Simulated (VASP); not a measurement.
SnAs, 2 atoms in the cell. It takes space group Fm-3m (No. 225, cubic). The conventional cell has a = 5.751 Å, b = 5.751 Å, c = 5.751 Å, α = 90.00°, β = 90.00°, γ = 90.00°. Sn (site symmetry m-3m) has 6 As at 2.88 Å as nearest neighbours. As (site symmetry m-3m) has 6 Sn at 2.88 Å as nearest neighbours. 

| Property | Result |
| --- | --- |
| Program | VASP 6.6.1 |
| Task | relaxation of cell and atoms |
| Functional | r2SCAN |
| Potentials or basis | VASP PAW PBE potentials, release 64 (Sn_d, As) |
| Cutoff | 600 eV |
| k mesh | 10 × 10 × 10 |
| Occupations | gaussian, width 0.03 eV |
| Spin | no spin polarisation |
| Further INCAR settings | ALGO = Normal; EDIFF = 1e-07; IBRION = 2; EDIFFG = -0.005; NSW = 90; ISIF = 3 |

Potentials or basis: VASP PAW PBE potentials, release 64 (Sn_d, As).

The run is started by

```console
$ cat potpaw_PBE.64/Sn_d/POTCAR potpaw_PBE.64/As/POTCAR > POTCAR
$ mpirun -np 1 vasp_std > vasp.out
```

Hardware: 1 thread of Intel(R) Xeon(R) 6975P-C (Granite Rapids), with other jobs on the host.

Question: How long does it take, and how much memory?

Answer: It took 84 s on 1 thread of Intel(R) Xeon(R) 6975P-C (Granite Rapids), on a shared host, peak memory 0.22 GiB. Counts: scf iterations 29, k points 47, ion steps 3.
